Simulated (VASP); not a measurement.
# NbB2 (P6/mmm) in VASP: a series of runs

The runs below take NbB2 through single point, relaxation of cell and atoms, with r2SCAN+rVV10.

Everything below comes from runs of VASP 6.6.1. Logs are shortened: lines on timing, memory, paths and dates and some standing lists are left out, and cuts for length are marked.

### Step 1. The cell of the first run

It takes space group P6/mmm (No. 191, hexagonal). Conventional cell: a = 3.099 Å, b = 3.099 Å, c = 3.318 Å, α = 90.00°, β = 90.00°, γ = 120.00°. Within 3.2 Å of Nb (site symmetry 6/mmm) lie 12 B at 2.44 Å and 6 Nb at 3.10 Å. Within 2.4 Å of B (site symmetry -6m2) lie 3 B at 1.79 Å.

### Step 2. Single point, r2SCAN+rVV10

File POSCAR:

```
NbB2
1.0
    3.0989601904      0.0000000000      0.0000000000
   -1.5494800952      2.6837782502      0.0000000000
    0.0000000000      0.0000000000      3.3175822110
Nb B
1 2
Direct
    0.0000000000      0.0000000000      0.0000000000
    0.3333333333      0.6666666667      0.5000000000
    0.6666666667      0.3333333333      0.5000000000
```

File INCAR.step1:

```
SYSTEM = NbB2
PREC     = Accurate       ! precision mode
ENCUT    = 520            ! plane-wave cutoff, eV
ISMEAR   = 0              ! smearing method
SIGMA    = 0.1            ! smearing width, eV
LREAL    = .False.        ! projectors in reciprocal space
LASPH    = .True.         ! aspherical terms in the spheres
NELM     = 60             ! most SCF steps
NBANDS   = 16             ! bands
GGA      = PE             ! functional
ALGO     = Normal         ! electronic algorithm
EDIFF    = 1E-4           ! SCF threshold, eV
LWAVE    = .True.         ! write WAVECAR
LCHARG   = .False.        ! write CHGCAR
```

File INCAR.step2:

```
SYSTEM = NbB2
PREC     = Accurate       ! precision mode
ENCUT    = 520            ! plane-wave cutoff, eV
EDIFF    = 1E-6           ! SCF threshold, eV
ISMEAR   = 0              ! smearing method
SIGMA    = 0.1            ! smearing width, eV
LREAL    = .False.        ! projectors in reciprocal space
LASPH    = .True.         ! aspherical terms in the spheres
NELM     = 60             ! most SCF steps
ALGO     = Normal         ! electronic algorithm
ISIF     = 2              ! what is computed and relaxed
LWAVE    = .False.        ! write WAVECAR
LCHARG   = .False.        ! write CHGCAR
METAGGA  = R2SCAN         ! meta-GGA
LMIXTAU  = .True.       
LUSE_VDW = .True.       
IVDW_NL  = 2            
BPARAM   = 11.95        
CPARAM   = 0.0093       
NBANDS   = 16             ! bands
ISTART   = 1
```

File KPOINTS:

```
regular mesh
0
Gamma
  15 15 10
  0 0 0
```

Potentials or basis: VASP PAW PBE potentials, release 64 (Nb_sv, B).

Command:

```sh
$ cat potpaw_PBE.64/Nb_sv/POTCAR potpaw_PBE.64/B/POTCAR > POTCAR
$ cp INCAR.step1 INCAR
$ mpirun -np 1 vasp_std > vasp.out
$ cp INCAR.step2 INCAR
$ mpirun -np 1 vasp_std > vasp.out
```

OUTCAR:

```text
SYSTEM = NbB2
   PREC = Accurate
   ENCUT = 520
   EDIFF = 1E-6
   ISMEAR = 0
   LREAL = .False.
   LASPH = .True.
   NELM = 60
   ISIF = 2
   METAGGA = R2SCAN
   IVDW_NL = 2
   BPARAM = 11.95
   ISTART = 1

 ion  position               nearest neighbor table
   1  0.000  0.000  0.000-   2 2.44   3 2.44   2 2.44   3 2.44   2 2.44   2 2.44   3 2.44   3 2.44
                             3 2.44   3 2.44   2 2.44   2 2.44
   2  0.333  0.667  0.500-   3 1.79   3 1.79   3 1.79   1 2.44   1 2.44   1 2.44   1 2.44   1 2.44
                             1 2.44
   3  0.667  0.333  0.500-   2 1.79   2 1.79   2 1.79   1 2.44   1 2.44   1 2.44   1 2.44   1 2.44
                             1 2.44

  LATTYP: Found a hexagonal cell.
 ALAT       =     3.0989601904
 C/A-ratio  =     1.0705468955

  Lattice vectors:

 A1 = (   3.0989601904,   0.0000000000,   0.0000000000)
 A2 = (  -1.5494800952,   2.6837782502,   0.0000000000)
 A3 = (   0.0000000000,   0.0000000000,   3.3175822110)

Analysis of symmetry for initial positions (statically):
=====================================================================
 Subroutine PRICEL returns:
 Original cell was already a primitive cell.

 Routine SETGRP: Setting up the symmetry group for a
 hexagonal supercell.

 Subroutine GETGRP returns: Found 24 space group operations
 (whereof 24 operations were pure point group operations)
 out of a pool of 24 trial point group operations.

The static configuration has the point symmetry D_6h.

Analysis of symmetry for dynamics (positions and initial velocities):
=====================================================================
 Subroutine PRICEL returns:
 Original cell was already a primitive cell.

 Routine SETGRP: Setting up the symmetry group for a
 hexagonal supercell.

 Subroutine GETGRP returns: Found 24 space group operations
 (whereof 24 operations were pure point group operations)
 out of a pool of 24 trial point group operations.

The dynamic configuration has the point symmetry D_6h.

 Subroutine INISYM returns: Found 24 space group operations
 (whereof 24 operations are pure point group operations),
 and found     1 'primitive' translations

----------------------------------------------------------------------------------------

                                     Primitive cell

  volume of cell :      27.5921

  direct lattice vectors                    reciprocal lattice vectors
     3.098960190  0.000000000  0.000000000     0.322688882  0.186304513  0.000000000
    -1.549480095  2.683778250  0.000000000     0.000000000  0.372609026  0.000000000
     0.000000000  0.000000000  3.317582211     0.000000000  0.000000000  0.301424331

  length of vectors
     3.098960190  3.098960190  3.317582211     0.372609026  0.372609026  0.301424331

  position of ions in fractional coordinates (direct lattice)
     0.000000000  0.000000000  0.000000000
     0.333333333  0.666666667  0.500000000
     0.666666667  0.333333333  0.500000000

  ion indices of the primitive-cell ions
   primitive index   ion index
                 1           1
                 2           2
                 3           3

----------------------------------------------------------------------------------------

 KPOINTS: regular mesh

Automatic generation of k-mesh.
 Grid dimensions read from file:
 generate k-points for:   15   15   10

 Generating k-lattice:

  Cartesian coordinates                     Fractional coordinates (reciprocal lattice)
     0.021512592  0.012420301  0.000000000     0.066666667  0.000000000  0.000000000
     0.000000000  0.024840602  0.000000000     0.000000000  0.066666667  0.000000000
     0.000000000  0.000000000  0.030142433     0.000000000  0.000000000  0.100000000

  Length of vectors
     0.024840602  0.024840602  0.030142433

  Shift w.r.t. Gamma in fractional coordinates (k-lattice)
     0.000000000  0.000000000  0.000000000

 Subroutine IBZKPT returns following result:
 ===========================================

 Found    162 irreducible k-points:

 Following reciprocal coordinates:
            Coordinates               Weight
  0.000000  0.000000  0.000000      1.000000
  0.066667  0.000000  0.000000      6.000000
  0.133333  0.000000  0.000000      6.000000
  0.200000 -0.000000  0.000000      6.000000
  0.266667  0.000000  0.000000      6.000000
  0.333333  0.000000  0.000000      6.000000
[... 16 lines left out ...]
  0.333333  0.200000  0.000000     12.000000
  0.400000  0.200000  0.000000      6.000000
 [... further k-points ...]
   k-points           NKPTS =    162   k-points in BZ     NKDIM =    162   number of bands    NBANDS=     16
   number of dos      NEDOS =    301   number of ions     NIONS =      3
   total plane-waves  NPLWV =  16128
   dimension x,y,z NGX =    24 NGY =   24 NGZ =   28
   dimension x,y,z NGXF=    48 NGYF=   48 NGZF=   56
   ions per type =               1   2
   NGX,Y,Z   is equivalent  to a cutoff of  12.87, 12.87, 14.03 a.u.
   NGXF,Y,Z  is equivalent  to a cutoff of  25.75, 25.75, 28.06 a.u.
 SYSTEM =  NbB2
   PREC   = accura    normal or accurate (medium, high low for compatibility)
   ISTART =      1    job   : 0-new  1-cont  2-samecut
   ICHARG =      0    charge: 1-file 2-atom 10-const
   ISPIN  =      1    spin polarized calculation?
   LNONCOLLINEAR =      F non collinear calculations
   LSORBIT =      F    spin-orbit coupling
   LASPH  =      T    aspherical Exc in radial PAW
   ENCUT  =  520.0 eV  38.22 Ry    6.18 a.u.   5.76  5.76  6.17*2*pi/ulx,y,z
   NELM   =     60;   NELMIN=  2; NELMDL=  0     # of ELM steps
   EDIFF  = 0.1E-05   stopping-criterion for ELM
   LREAL  =      F    real-space projection
   EDIFFG = 0.1E-04   stopping-criterion for IOM
   NSW    =      0    number of steps for IOM
   IBRION =     -1    ionic relax: 0-MD 1-quasi-New 2-CG
   NFREE  =      0    steps in history (QN), initial steepest desc. (CG)
   ISIF   =      2    stress and relaxation
   ISYM   =      2    0-nonsym 1-usesym 2-fastsym
   POTIM  = 0.5000    time-step for ionic-motion
   TEBEG  =    0.0;   TEEND  =   0.0 temperature during run
   PSTRESS=    0.0 pullay stress
   NELECT =      19.0000    total number of electrons
   NUPDOWN=      -1.0000    fix difference up-down
   EMIN   =  10.00;   EMAX   =-10.00  energy-range for DOS
   EFERMI =   0.00;   METHOD = LEGACY
   ISMEAR =     0;   SIGMA  =   0.10  broadening in eV -4-tet -1-fermi 0-gaus
   EFERMI_NEDOS =   21; number of points for ismear=-14 and -15
   IALGO  =     38    algorithm
   IMIX   =      4    mixing-type and parameters
     AMIX     =   0.40;   BMIX     =  1.00
     AMIX_MAG =   1.60;   BMIX_MAG =  1.00
  volume/ion in A,a.u.               =       9.20        62.07
  Fermi-wavevector in a.u.,A,eV,Ry     =   1.445655  2.731891 28.435056  2.089918
  Thomas-Fermi vector in A             =   2.563812
   LORBIT       =      0    0 simple, 1 ext, 2 COOP (PROOUT), +10 PAW based schemes
   METAGGA = R2SCAN    functional components
   LHFCALC =     F    Hartree Fock is set to
   AEXX    =    0.0000 exact exchange contribution
   IVDW_NL    =     2    kernel type
   BPARAM     =11.9500
   IVDW    =     0    specifies the selected vdW correction
   LEPSILON=     F    determine dielectric tensor
   LRPA    =     F    only Hartree local field effects (RPA)
 non-spin polarized calculation
 Gauss-broadening in eV      SIGMA  =   0.10
  energy-cutoff  :      520.00
  volume of cell :       27.59
 maximum number of plane-waves:       760
 NGX is ok and might be reduce to    24
   NGX = 11   NGY = 11   NGZ = 13

 number of electron      19.0000002 magnetization

 Free energy of the ion-electron system (eV)
  ---------------------------------------------------
  ext. energy  EPLUGINS =         0.00000000
  ---------------------------------------------------
  free energy    TOTEN  =       -41.59268246 eV

  energy without entropy =      -41.58755977  energy(sigma->0) =      -41.59012111

 E-fermi :  12.7062     XC(G=0): -14.1990

 val. band max:       12.7060607137   @ k =   0.4000   0.0667   0.1000
 cond. band min:      12.7128075629   @ k =   0.3333   0.3333   0.0000
 fundamental gap:      0.0067468492
 Fermi energy:        12.7061884715

 k-point     1 :       0.0000    0.0000    0.0000
  band No.  band energies     occupation
      1     -44.9772      2.00000
      2     -20.4556      2.00000
      3     -19.9766      2.00000
      4     -19.9766      2.00000
      5      -2.6034      2.00000
      6       8.1407      2.00000
[... 8 lines left out ...]
     15      17.1301      0.00000
     16      17.1301      0.00000

 k-point     2 :       0.0667    0.0000    0.0000
  band No.  band energies     occupation
      1     -44.9730      2.00000
      2     -20.4495      2.00000
      3     -20.0133      2.00000
      4     -19.9847      2.00000
      5      -2.5059      2.00000
      6       7.8782      2.00000
[... 8 lines left out ...]
     15      17.6981      0.00000
     16      17.9051      0.00000

 k-point     3 :       0.1333    0.0000    0.0000
  band No.  band energies     occupation
      1     -44.9611      2.00000
      2     -20.4323      2.00000
      3     -20.1159      2.00000
      4     -20.0076      2.00000
      5      -2.2201      2.00000
      6       7.2004      2.00000
[... 8 lines left out ...]
     15      18.5960      0.00000
     16      19.2464      0.00000

 k-point     4 :       0.2000   -0.0000    0.0000
  band No.  band energies     occupation
      1     -44.9435      2.00000
      2     -20.4070      2.00000
      3     -20.2642      2.00000
      4     -20.0410      2.00000
      5      -1.7636      2.00000
      6       6.3026      2.00000
[... 8 lines left out ...]
     15      19.2406      0.00000
     16      20.0439      0.00000

 k-point     5 :       0.2667    0.0000    0.0000
  band No.  band energies     occupation
      1     -44.9232      2.00000
      2     -20.4306      2.00000
      3     -20.3777      2.00000
      4     -20.0791      2.00000
      5      -1.1608      2.00000
      6       5.3163      2.00000
[... 8 lines left out ...]
     15      19.3877      0.00000
     16      21.7432      0.00000

 k-point     6 :       0.3333    0.0000    0.0000
  band No.  band energies     occupation
      1     -44.9038      2.00000
      2     -20.5860      2.00000
      3     -20.3495      2.00000
      4     -20.1153      2.00000
      5      -0.4380      2.00000
      6       4.3052      2.00000
[... 8 lines left out ...]
     15      20.1756      0.00000
     16      22.2383      0.00000
[... 267 lines left out ...]
 k-point    21 :       0.2000    0.2000    0.0000
  band No.  band energies     occupation
      1     -44.8991      2.00000
      2     -20.5506      2.00000
      3     -20.3428      2.00000
      4     -20.2018      2.00000
      5      -0.2573      2.00000
      6       4.6639      2.00000
[... 8 lines left out ...]
     15      20.1056      0.00000
     16      21.8470      0.00000

 k-point    22 :       0.2667    0.2000    0.0000
  band No.  band energies     occupation
      1     -44.8847      2.00000
      2     -20.6229      2.00000
      3     -20.3219      2.00000
      4     -20.2713      2.00000
      5       0.5049      2.00000
      6       3.9891      2.00000
[... 8 lines left out ...]
     15      20.4270      0.00000
     16      22.5478      0.00000

 k-point    23 :       0.3333    0.2000    0.0000
  band No.  band energies     occupation
      1     -44.8748      2.00000
      2     -20.6680      2.00000
      3     -20.3220      2.00000
      4     -20.3078      2.00000
      5       1.3541      2.00000
      6       3.1719      2.00000
[... 8 lines left out ...]
     15      21.0377      0.00000
     16      22.4888      0.00000

 k-point    24 :       0.4000    0.2000    0.0000
  band No.  band energies     occupation
      1     -44.8714      2.00000
      2     -20.6832      2.00000
      3     -20.3405      2.00000
      4     -20.3028      2.00000
      5       2.1704      2.00000
      6       2.3569      2.00000
[... 8 lines left out ...]
     15      21.4974      0.00000
     16      22.2808      0.00000

 [... further k-points ...]
[... 5 lines left out ...]
  --------------------------------------------------------------------------------------
  -------------------------------------------------------------------------------------
  Total        0.0145600      0.0145600     -0.0231122      0.0000000      0.0000000      0.0000000
  in kB        0.8454483      0.8454483     -1.3420454      0.0000000      0.0000000      0.0000000
  external PRESSURE =       0.1162838 kB  Pullay stress =       0.0000000 kB

 VOLUME and BASIS-vectors are now :
 -----------------------------------------------------------------------------
  energy-cutoff  :      520.00
  volume of cell :       27.59
      direct lattice vectors                 reciprocal lattice vectors
     3.098960190  0.000000000  0.000000000     0.322688882  0.186304513  0.000000000
    -1.549480095  2.683778250  0.000000000     0.000000000  0.372609026  0.000000000
     0.000000000  0.000000000  3.317582211     0.000000000  0.000000000  0.301424331

 POSITION                                       TOTAL-FORCE (eV/Angst)
 -----------------------------------------------------------------------------------
      0.00000      0.00000      0.00000         0.000000      0.000000     -0.000000
     -0.00000      1.78919      1.65879        -0.000000      0.000000     -0.000000
      1.54948      0.89459      1.65879         0.000000      0.000000      0.000000
 -----------------------------------------------------------------------------------
    total drift:                               -0.000000      0.000000     -0.000000

  FREE ENERGIE OF THE ION-ELECTRON SYSTEM (eV)
  ---------------------------------------------------
  free  energy   TOTEN  =       -41.5926824574 eV

  energy  without entropy=      -41.5875597673  energy(sigma->0) =      -41.59012111
```

Wall time 96 s (1 thread of Intel Xeon 6975P-C (Granite Rapids), shared host); peak memory 0.28 GiB.

What came out:

```
Free energy : -41.5927 eV
Pressure    : 0.0 GPa
```

Stress tensor (GPa, compression positive):
```
 0.08  0.00  0.00
 0.00  0.08  0.00
 0.00  0.00 -0.13
```

Caveat: the PAW data sets were made with another functional, which shifts forces and pressure a little.

[end of part 1 of 2]
